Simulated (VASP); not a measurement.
# TiCd (P4/nmm) in VASP: notebook, part 2 of 3

VASP 6.6.1. Earlier steps stand in the parts before.

## (3) Electric field gradients, PBEsol (18.50 Å³/atom)

This run uses another cell than the first one, of 18.50 Å³/atom.

Input file INCAR:

```
PREC = Accurate ; ENCUT = 520
EDIFF = 1E-8 ; ISMEAR = -1
SIGMA = 0.08 ; LREAL = F
LASPH = T ; NELM = 100
ALGO = Normal ; ISIF = 2
LWAVE = F ; LCHARG = F
GGA = PS ; LEFG = T
NBANDS = 32
```

Input file KPOINTS:

```
Automatic mesh
0
Gamma
  11 11 4
```

Input file POSCAR:

```
TiCd
1.0
    2.8845094798      0.0000000000      0.0000000000
    0.0000000000      2.8845094798      0.0000000000
    0.0000000000      0.0000000000      8.8939042296
Ti Cd
2 2
Direct
    0.0000000000      0.5000000000      0.6080000000
    0.5000000000      0.0000000000      0.3920000000
    0.0000000000      0.5000000000      0.1300000000
    0.5000000000      0.0000000000      0.8700000000
```

Potentials or basis: VASP PAW PBE potentials, release 64 (Ti_sv, Cd).

Started as:

```console
> cat potpaw_PBE.64/Ti_sv/POTCAR potpaw_PBE.64/Cd/POTCAR > POTCAR
> mpirun -np 1 vasp_std > vasp.out
```

OUTCAR:

```text
PREC = Accurate
   ENCUT = 520
   EDIFF = 1E-8
   ISMEAR = -1
   LREAL = F
   LASPH = T
   NELM = 100
   ISIF = 2
   GGA = PS

 ion  position               nearest neighbor table
   1  0.000  0.500  0.608-   2 2.80   2 2.80   2 2.80   2 2.80   4 3.10   4 3.10   4 3.10   4 3.10

   2  0.500  0.000  0.392-   1 2.80   1 2.80   1 2.80   1 2.80   3 3.10   3 3.10   3 3.10   3 3.10

   3  0.000  0.500  0.130-   4 3.08   4 3.08   4 3.08   4 3.08   2 3.10   2 3.10   2 3.10   2 3.10

   4  0.500  0.000  0.870-   3 3.08   3 3.08   3 3.08   3 3.08   1 3.10   1 3.10   1 3.10   1 3.10

  LATTYP: Found a simple tetragonal cell.
 ALAT       =     2.8845094798
 C/A-ratio  =     3.0833333334

  Lattice vectors:

 A1 = (   2.8845094798,   0.0000000000,   0.0000000000)
 A2 = (   0.0000000000,   2.8845094798,   0.0000000000)
 A3 = (   0.0000000000,   0.0000000000,   8.8939042296)

Analysis of symmetry for initial positions (statically):
=====================================================================
 Subroutine PRICEL returns:
 Original cell was already a primitive cell.

 Routine SETGRP: Setting up the symmetry group for a
 simple tetragonal supercell.

 Subroutine GETGRP returns: Found 16 space group operations
 (whereof  8 operations were pure point group operations)
 out of a pool of 16 trial point group operations.

The static configuration has the point symmetry D_2d.
 The point group associated with its full space group is D_4h.

Analysis of symmetry for dynamics (positions and initial velocities):
=====================================================================
 Subroutine PRICEL returns:
 Original cell was already a primitive cell.

 Routine SETGRP: Setting up the symmetry group for a
 simple tetragonal supercell.

 Subroutine GETGRP returns: Found 16 space group operations
 (whereof  8 operations were pure point group operations)
 out of a pool of 16 trial point group operations.

The dynamic configuration has the point symmetry D_2d.
 The point group associated with its full space group is D_4h.

 Subroutine INISYM returns: Found 16 space group operations
 (whereof  8 operations are pure point group operations),
 and found     1 'primitive' translations

----------------------------------------------------------------------------------------

                                     Primitive cell

  volume of cell :      74.0008

  direct lattice vectors                    reciprocal lattice vectors
     2.884509480  0.000000000  0.000000000     0.346679395  0.000000000  0.000000000
     0.000000000  2.884509480  0.000000000     0.000000000  0.346679395  0.000000000
     0.000000000  0.000000000  8.893904230     0.000000000  0.000000000  0.112436560

  length of vectors
     2.884509480  2.884509480  8.893904230     0.346679395  0.346679395  0.112436560

  position of ions in fractional coordinates (direct lattice)
     0.000000000  0.500000000  0.608000000
[... 95 lines left out ...]
   EMIN   =  10.00;   EMAX   =-10.00  energy-range for DOS
   EFERMI =   0.00;   METHOD = LEGACY
   ISMEAR =    -1;   SIGMA  =   0.08  broadening in eV -4-tet -1-fermi 0-gaus
   EFERMI_NEDOS =   21; number of points for ismear=-14 and -15
   IALGO  =     38    algorithm
   IMIX   =      4    mixing-type and parameters
     AMIX     =   0.40;   BMIX     =  1.00
     AMIX_MAG =   1.60;   BMIX_MAG =  1.00
  volume/ion in A,a.u.               =      18.50       124.85
  Fermi-wavevector in a.u.,A,eV,Ry     =   1.417130  2.677988 27.324012  2.008258
  Thomas-Fermi vector in A             =   2.538393
   LORBIT       =      0    0 simple, 1 ext, 2 COOP (PROOUT), +10 PAW based schemes
   GGA     = PS    functional components
   LHFCALC =     F    Hartree Fock is set to
   AEXX    =    0.0000 exact exchange contribution
   IVDW    =     0    specifies the selected vdW correction
   LEPSILON=     F    determine dielectric tensor
   LRPA    =     F    only Hartree local field effects (RPA)
 non-spin polarized calculation
  energy-cutoff  :      520.00
  volume of cell :       74.00
 maximum number of plane-waves:      2019
 NGX is ok and might be reduce to    24
   NGX = 11   NGY = 11   NGZ = 33

 number of electron      48.0000000 magnetization

 Free energy of the ion-electron system (eV)
  ---------------------------------------------------
  ext. energy  EPLUGINS =         0.00000000
  ---------------------------------------------------
  free energy    TOTEN  =       -19.42940161 eV

  energy without entropy =      -19.37357551  energy(sigma->0) =      -19.40148856

 E-fermi :   5.5717     XC(G=0): -11.6847

 val. band max:        5.5659932137   @ k =   0.2727   0.1818   0.5000
 cond. band min:       5.5871675065   @ k =   0.4545   0.0909   0.0000
 fundamental gap:      0.0211742928
 Fermi energy:         5.5717497308

 k-point     1 :       0.0000    0.0000    0.0000
  band No.  band energies     occupation
      1     -51.1287      2.00000
      2     -51.0054      2.00000
      3     -27.5983      2.00000
      4     -27.3073      2.00000
      5     -27.3073      2.00000
      6     -27.2007      2.00000
[... 829 lines left out ...]
     31       8.6595      0.00000
     32       8.8534      0.00000

 [... further k-points ...]

------------------------ aborting loop because EDIFF is reached ----------------------------------------

  FORCE on cell =-STRESS in cart. coord.  units (eV):
  Direction    XX          YY          ZZ          XY          YZ          ZX
  --------------------------------------------------------------------------------------
  -------------------------------------------------------------------------------------
  Total       -0.6090457     -0.6090457     -0.4291743      0.0000000      0.0000000      0.0000000
  in kB      -13.1863351    -13.1863351     -9.2919713      0.0000000      0.0000000      0.0000000
  external PRESSURE =     -11.8882138 kB  Pullay stress =       0.0000000 kB

 VOLUME and BASIS-vectors are now :
 -----------------------------------------------------------------------------
  energy-cutoff  :      520.00
  volume of cell :       74.00
      direct lattice vectors                 reciprocal lattice vectors
     2.884509480  0.000000000  0.000000000     0.346679395  0.000000000  0.000000000
     0.000000000  2.884509480  0.000000000     0.000000000  0.346679395  0.000000000
     0.000000000  0.000000000  8.893904230     0.000000000  0.000000000  0.112436560

 POSITION                                       TOTAL-FORCE (eV/Angst)
 -----------------------------------------------------------------------------------
      0.00000      1.44225      5.40749         0.000000      0.000000      0.190962
      1.44225      0.00000      3.48641        -0.000000     -0.000000     -0.190962
      0.00000      1.44225      1.15621        -0.000000     -0.000000      0.251636
      1.44225      0.00000      7.73770         0.000000     -0.000000     -0.251636
 -----------------------------------------------------------------------------------
    total drift:                                0.000000      0.000000      0.000000

  FREE ENERGIE OF THE ION-ELECTRON SYSTEM (eV)
  ---------------------------------------------------
  free  energy   TOTEN  =       -19.4294016060 eV

  energy  without entropy=      -19.3735755122  energy(sigma->0) =      -19.40148856

 Electric field gradients (V/A^2)
---------------------------------------------------------------------
 ion       V_xx      V_yy      V_zz      V_xy      V_xz      V_yz
---------------------------------------------------------------------
   1       0.983     0.983    -1.967    -0.000     0.000    -0.000
   2       0.983     0.983    -1.967     0.000     0.000     0.000
   3      19.529    19.529   -39.057    -0.000     0.000     0.000
   4      19.529    19.529   -39.057     0.000    -0.000     0.000
---------------------------------------------------------------------

 Electric field gradients after diagonalization (V/A^2)
 (convention: |V_zz| > |V_xx| > |V_yy|)
----------------------------------------------------------------------
 ion       V_xx      V_yy      V_zz     asymmetry (V_yy - V_xx)/ V_zz
----------------------------------------------------------------------
   1       0.983     0.983    -1.967       0.000
   2       0.983     0.983    -1.967       0.000
   3      19.529    19.529   -39.057       0.000
   4      19.529    19.529   -39.057       0.000
----------------------------------------------------------------------

           NMR quadrupolar parameters

 Cq : quadrupolar parameter    Cq=e*Q*V_zz/h
 eta: asymmetry parameters     (V_yy - V_xx)/ V_zz
 Q  : nuclear electric quadrupole moment in mb (millibarn)
----------------------------------------------------------------------
 ion       Cq(MHz)       eta       Q (mb)
----------------------------------------------------------------------
   1      -0.005       0.000       1.000
   2      -0.005       0.000       1.000
   3      -0.094       0.000       1.000
   4      -0.094       0.000       1.000
----------------------------------------------------------------------
```

It took 2.2 min on 1 thread of Intel Xeon Platinum 8259CL at 2.50GHz (Skylake/Cascade Lake), shared host; peak memory 0.27 GiB.

Results:

```yaml
Free_energy: -19.4294 eV
Pressure: -1.2 GPa
Largest_force: 0.252 eV/Å
Band_gap_on_the_k_mesh: zero (bands 24 and 25 overlap by 0.58 eV)
Largest_electric_field_gradient_by_atom: Ti -2.0; Cd -39.1 V/Å²
```

Forces on the atoms (eV/Å):
```
Ti   0.000  0.000  0.191
Ti   0.000  0.000 -0.191
Cd   0.000  0.000  0.252
Cd   0.000  0.000 -0.252
```

Levels at points of the mesh, in eV from the Fermi level:
| k point | band 21 | band 22 | band 23 | band 24 | band 25 | band 26 | band 27 | band 28 |
| --- | --- | --- | --- | --- | --- | --- | --- | --- |
| (0.00, 0.00, 0.00) | -4.94 | -1.98 | -1.52 | -0.31 | 0.05 | 1.21 | 1.21 | 2.14 |
| (0.00, 0.00, 0.50) | -3.36 | -2.75 | -1.52 | -0.91 | 0.05 | 1.22 | 1.22 | 2.04 |

Electric field gradients, principal values (V/Å²):
```tsv
atom	least	middle	greatest (by size)
1 Ti	0.983	0.983	-1.967
2 Ti	0.983	0.983	-1.967
3 Cd	19.529	19.529	-39.057
4 Cd	19.529	19.529	-39.057
```

Caveat: without QUAD_EFG the Cq values of the log hold for a quadrupole moment of 1 mb, not for the nuclei; the PAW data sets were made with another functional, which shifts forces and pressure a little.

(Part 2 of 3 ends here.)
